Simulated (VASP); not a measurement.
# YSc (P4/mmm) in VASP: single point with PBEsol

Aim: the single point of YSc with PBEsol.

All numbers are computed with VASP 6.6.1; they aren't measurements. Logs are shortened: lines on timing, memory, paths and dates and some standing lists are left out, and cuts for length are marked.

## (1) The cell of the first run

The structure is tetragonal, space group P4/mmm (No. 123). Conventional cell: a = 3.718 Å, b = 3.718 Å, c = 4.139 Å, α = 90.00°, β = 90.00°, γ = 90.00°. Y (site symmetry 4/mmm) has 8 Sc at 3.35 Å and 6 Y at 3.72 to 4.14 Å within 4.4 Å. Within 4.4 Å of Sc (site symmetry 4/mmm) lie 8 Y at 3.35 Å and 6 Sc at 3.72 to 4.14 Å.

## (2) Single point, PBEsol (In replaced by Sc, lengths x 1.051, strained)

INCAR reads:

```
SYSTEM = YSc
  PREC = Accurate
  ENCUT = 520
  EDIFF = 1E-6
  ISMEAR = 0
  SIGMA = 0.1
  LREAL = .False.
  LASPH = .True.
  NELM = 100
  ALGO = Normal
  ISIF = 2
  LWAVE = .False.
  LCHARG = .False.
  GGA = PS
  NBANDS = 18
```

KPOINTS reads:

```
Automatic mesh
0
Gamma
  12 12 10
  0 0 0
```

POSCAR reads:

```
YSc
1.0
    3.7181551551      0.0000000000      0.0000000000
    0.0000000000      3.7181551551      0.0000000000
    0.0000000000      0.0000000000      4.1386148656
Y Sc
1 1
Direct
    0.0000000000      0.0000000000      0.0000000000
    0.5000000000      0.5000000000      0.5000000000
```

Potentials or basis: VASP PAW PBE potentials, release 64 (Y_sv, Sc_sv).

Run with:

```bash
> cat potpaw_PBE.64/Y_sv/POTCAR potpaw_PBE.64/Sc_sv/POTCAR > POTCAR
> mpirun -np 1 vasp_std > vasp.out
```

OUTCAR:

```text
SYSTEM = YSc
   PREC = Accurate
   ENCUT = 520
   EDIFF = 1E-6
   ISMEAR = 0
   LREAL = .False.
   LASPH = .True.
   NELM = 100
   ISIF = 2
   GGA = PS

 ion  position               nearest neighbor table
   1  0.000  0.000  0.000-   2 3.35   2 3.35   2 3.35   2 3.35   2 3.35   2 3.35   2 3.35   2 3.35

   2  0.500  0.500  0.500-   1 3.35   1 3.35   1 3.35   1 3.35   1 3.35   1 3.35   1 3.35   1 3.35

  LATTYP: Found a simple tetragonal cell.
 ALAT       =     3.7181551551
 C/A-ratio  =     1.1130828846

  Lattice vectors:

 A1 = (   3.7181551551,   0.0000000000,   0.0000000000)
 A2 = (   0.0000000000,   3.7181551551,   0.0000000000)
 A3 = (   0.0000000000,   0.0000000000,   4.1386148656)

Analysis of symmetry for initial positions (statically):
=====================================================================
 Subroutine PRICEL returns:
 Original cell was already a primitive cell.

 Routine SETGRP: Setting up the symmetry group for a
 simple tetragonal supercell.

 Subroutine GETGRP returns: Found 16 space group operations
 (whereof 16 operations were pure point group operations)
 out of a pool of 16 trial point group operations.

The static configuration has the point symmetry D_4h.

Analysis of symmetry for dynamics (positions and initial velocities):
=====================================================================
 Subroutine PRICEL returns:
 Original cell was already a primitive cell.

 Routine SETGRP: Setting up the symmetry group for a
 simple tetragonal supercell.

 Subroutine GETGRP returns: Found 16 space group operations
 (whereof 16 operations were pure point group operations)
 out of a pool of 16 trial point group operations.

The dynamic configuration has the point symmetry D_4h.

 Subroutine INISYM returns: Found 16 space group operations
 (whereof 16 operations are pure point group operations),
 and found     1 'primitive' translations

----------------------------------------------------------------------------------------

                                     Primitive cell

  volume of cell :      57.2150

  direct lattice vectors                    reciprocal lattice vectors
     3.718155155  0.000000000  0.000000000     0.268950584  0.000000000  0.000000000
     0.000000000  3.718155155  0.000000000     0.000000000  0.268950584  0.000000000
     0.000000000  0.000000000  4.138614866     0.000000000  0.000000000  0.241626736

  length of vectors
     3.718155155  3.718155155  4.138614866     0.268950584  0.268950584  0.241626736

  position of ions in fractional coordinates (direct lattice)
     0.000000000  0.000000000  0.000000000
     0.500000000  0.500000000  0.500000000

  ion indices of the primitive-cell ions
   primitive index   ion index
                 1           1
                 2           2

----------------------------------------------------------------------------------------

 KPOINTS: Automatic mesh

Automatic generation of k-mesh.
 Grid dimensions read from file:
 generate k-points for:   12   12   10

 Generating k-lattice:

  Cartesian coordinates                     Fractional coordinates (reciprocal lattice)
     0.022412549  0.000000000  0.000000000     0.083333333  0.000000000  0.000000000
     0.000000000  0.022412549  0.000000000     0.000000000  0.083333333  0.000000000
     0.000000000  0.000000000  0.024162674     0.000000000  0.000000000  0.100000000

  Length of vectors
     0.022412549  0.022412549  0.024162674

  Shift w.r.t. Gamma in fractional coordinates (k-lattice)
     0.000000000  0.000000000  0.000000000

 Subroutine IBZKPT returns following result:
 ===========================================

 Found    168 irreducible k-points:

 Following reciprocal coordinates:
            Coordinates               Weight
  0.000000  0.000000  0.000000      1.000000
  0.083333  0.000000  0.000000      4.000000
  0.166667  0.000000  0.000000      4.000000
  0.250000  0.000000  0.000000      4.000000
  0.333333  0.000000  0.000000      4.000000
  0.416667  0.000000  0.000000      4.000000
[... 16 lines left out ...]
  0.333333  0.333333  0.000000      4.000000
  0.416667  0.333333  0.000000      8.000000
 [... further k-points ...]
   k-points           NKPTS =    168   k-points in BZ     NKDIM =    168   number of bands    NBANDS=     18
   number of dos      NEDOS =    301   number of ions     NIONS =      2
   total plane-waves  NPLWV =  25088
   dimension x,y,z NGX =    28 NGY =   28 NGZ =   32
   dimension x,y,z NGXF=    56 NGYF=   56 NGZF=   64
   ions per type =               1   1
   NGX,Y,Z   is equivalent  to a cutoff of  12.52, 12.52, 12.85 a.u.
   NGXF,Y,Z  is equivalent  to a cutoff of  25.04, 25.04, 25.71 a.u.
 SYSTEM =  YSc
   PREC   = accura    normal or accurate (medium, high low for compatibility)
   ISTART =      0    job   : 0-new  1-cont  2-samecut
   ICHARG =      2    charge: 1-file 2-atom 10-const
   ISPIN  =      1    spin polarized calculation?
   LNONCOLLINEAR =      F non collinear calculations
   LSORBIT =      F    spin-orbit coupling
   LASPH  =      T    aspherical Exc in radial PAW
   ENCUT  =  520.0 eV  38.22 Ry    6.18 a.u.   6.91  6.91  7.70*2*pi/ulx,y,z
   NELM   =    100;   NELMIN=  2; NELMDL= -5     # of ELM steps
   EDIFF  = 0.1E-05   stopping-criterion for ELM
   LREAL  =      F    real-space projection
[... 7 lines left out ...]
   TEBEG  =    0.0;   TEEND  =   0.0 temperature during run
   PSTRESS=    0.0 pullay stress
   NELECT =      22.0000    total number of electrons
   NUPDOWN=      -1.0000    fix difference up-down
   EMIN   =  10.00;   EMAX   =-10.00  energy-range for DOS
   EFERMI =   0.00;   METHOD = LEGACY
   ISMEAR =     0;   SIGMA  =   0.10  broadening in eV -4-tet -1-fermi 0-gaus
   EFERMI_NEDOS =   21; number of points for ismear=-14 and -15
   IALGO  =     38    algorithm
   IMIX   =      4    mixing-type and parameters
     AMIX     =   0.40;   BMIX     =  1.00
     AMIX_MAG =   1.60;   BMIX_MAG =  1.00
  volume/ion in A,a.u.               =      28.61       193.05
  Fermi-wavevector in a.u.,A,eV,Ry     =   1.190453  2.249631 19.281893  1.417179
  Thomas-Fermi vector in A             =   2.326538
   LORBIT       =      0    0 simple, 1 ext, 2 COOP (PROOUT), +10 PAW based schemes
   GGA     = PS    functional components
   LHFCALC =     F    Hartree Fock is set to
   AEXX    =    0.0000 exact exchange contribution
   IVDW    =     0    specifies the selected vdW correction
   LEPSILON=     F    determine dielectric tensor
   LRPA    =     F    only Hartree local field effects (RPA)
 non-spin polarized calculation
 Gauss-broadening in eV      SIGMA  =   0.10
  energy-cutoff  :      520.00
  volume of cell :       57.22
 maximum number of plane-waves:      1556
 NGX is ok and might be reduce to    28
   NGX = 13   NGY = 13   NGZ = 15

 number of electron      22.0000004 magnetization

 Free energy of the ion-electron system (eV)
  ---------------------------------------------------
  ext. energy  EPLUGINS =         0.00000000
  ---------------------------------------------------
  free energy    TOTEN  =       -13.23987667 eV

  energy without entropy =      -13.22230343  energy(sigma->0) =      -13.23109005

 E-fermi :   3.2770     XC(G=0):  -9.7534

 val. band max:        3.2762835435   @ k =   0.4167   0.0833   0.3000
 cond. band min:       3.2784204707   @ k =   0.5000   0.2500   0.1000
 fundamental gap:      0.0021369272
 Fermi energy:         3.2770181452

 k-point     1 :       0.0000    0.0000    0.0000
  band No.  band energies     occupation
      1     -46.3026      2.00000
      2     -39.0829      2.00000
      3     -25.0277      2.00000
      4     -24.9805      2.00000
      5     -24.9805      2.00000
      6     -19.0729      2.00000
[... 10 lines left out ...]
     17       7.6805      0.00000
     18       8.1028      0.00000

 k-point     2 :       0.0833    0.0000    0.0000
  band No.  band energies     occupation
      1     -46.3023      2.00000
      2     -39.0820      2.00000
      3     -25.0271      2.00000
      4     -24.9842      2.00000
      5     -24.9800      2.00000
      6     -19.0721      2.00000
[... 10 lines left out ...]
     17       6.9930      0.00000
     18       7.7012      0.00000

 k-point     3 :       0.1667    0.0000    0.0000
  band No.  band energies     occupation
      1     -46.3016      2.00000
      2     -39.0796      2.00000
      3     -25.0255      2.00000
      4     -24.9944      2.00000
      5     -24.9788      2.00000
      6     -19.0698      2.00000
[... 10 lines left out ...]
     17       6.5680      0.00000
     18       7.0374      0.00000

 k-point     4 :       0.2500    0.0000    0.0000
  band No.  band energies     occupation
      1     -46.3006      2.00000
      2     -39.0762      2.00000
      3     -25.0232      2.00000
      4     -25.0082      2.00000
      5     -24.9770      2.00000
      6     -19.1240      2.00000
[... 375 lines left out ...]
      4     -25.0158      2.00000
      5     -25.0045      2.00000
      6     -19.2188      2.00000
[... 10 lines left out ...]
     17       6.4894      0.00000
     18       6.9032      0.00000

 k-point    23 :       0.3333    0.3333    0.0000
  band No.  band energies     occupation
      1     -46.2968      2.00000
      2     -39.0623      2.00000
      3     -25.0214      2.00000
      4     -25.0193      2.00000
      5     -25.0160      2.00000
      6     -19.1611      2.00000
[... 10 lines left out ...]
     17       6.7256      0.00000
     18       6.8635      0.00000

 k-point    24 :       0.4167    0.3333    0.0000
  band No.  band energies     occupation
      1     -46.2961      2.00000
      2     -39.0597      2.00000
      3     -25.0313      2.00000
      4     -25.0199      2.00000
      5     -25.0148      2.00000
      6     -19.1947      2.00000
[... 10 lines left out ...]
     17       6.7495      0.00000
     18       7.2843      0.00000

 [... further k-points ...]

------------------------ aborting loop because EDIFF is reached ----------------------------------------

  FORCE on cell =-STRESS in cart. coord.  units (eV):
  Direction    XX          YY          ZZ          XY          YZ          ZX
  --------------------------------------------------------------------------------------
  -------------------------------------------------------------------------------------
  Total       -1.1043424     -1.1043424     -0.5227116      0.0000000      0.0000000      0.0000000
  in kB      -30.9246135    -30.9246135    -14.6373571      0.0000000      0.0000000      0.0000000
  external PRESSURE =     -25.4955281 kB  Pullay stress =       0.0000000 kB

 VOLUME and BASIS-vectors are now :
 -----------------------------------------------------------------------------
  energy-cutoff  :      520.00
  volume of cell :       57.22
      direct lattice vectors                 reciprocal lattice vectors
     3.718155155  0.000000000  0.000000000     0.268950584  0.000000000  0.000000000
     0.000000000  3.718155155  0.000000000     0.000000000  0.268950584  0.000000000
     0.000000000  0.000000000  4.138614866     0.000000000  0.000000000  0.241626736

 POSITION                                       TOTAL-FORCE (eV/Angst)
 -----------------------------------------------------------------------------------
      0.00000      0.00000      0.00000         0.000000      0.000000      0.000000
      1.85908      1.85908      2.06931         0.000000      0.000000      0.000000
 -----------------------------------------------------------------------------------
    total drift:                                0.000000      0.000000      0.000000

  FREE ENERGIE OF THE ION-ELECTRON SYSTEM (eV)
  ---------------------------------------------------
  free  energy   TOTEN  =       -13.2398766657 eV

  energy  without entropy=      -13.2223034347  energy(sigma->0) =      -13.23109005
```

It took 2 min on 1 thread of Intel Xeon Platinum 8259CL at 2.50GHz (Skylake/Cascade Lake), shared host; peak memory 0.33 GiB.

Results:

- Free energy: -13.2399 eV
- Pressure: -2.5 GPa
- Band gap on the k mesh: zero (bands 11 and 12 overlap by 0.85 eV)

Stress tensor (GPa, compression positive):
```
-3.09  0.00  0.00
 0.00 -3.09  0.00
 0.00  0.00 -1.46
```

Levels at points of the mesh, in eV from the Fermi level:
```tsv
k point	band 7	band 8	band 9	band 10	band 11	band 12	band 13	band 14	band 15	band 16
(0.00, 0.00, 0.00)	-22.28	-22.28	-4.97	-1.43	-1.17	1.30	1.30	1.88	2.67	3.44
(0.50, 0.00, 0.00)	-22.34	-22.27	-2.28	-1.92	0.45	0.70	1.06	1.27	1.54	2.09
(0.50, 0.50, 0.00)	-22.48	-22.31	-2.03	-1.59	-0.25	-0.25	1.04	1.04	2.91	3.05
(0.00, 0.00, 0.50)	-22.28	-22.28	-2.72	-2.41	0.32	0.44	1.61	1.61	2.28	2.33
(0.50, 0.00, 0.50)	-22.40	-22.26	-2.09	-1.71	0.49	0.52	0.55	0.62	2.12	2.90
(0.50, 0.50, 0.50)	-22.48	-22.39	-0.72	-0.41	-0.41	-0.05	0.22	0.22	2.48	2.93
```

Caveat: the cell differs from its parent crystal (In replaced by Sc, lengths x 1.051, strained); the PAW data sets were made with another functional, which shifts forces and pressure a little.
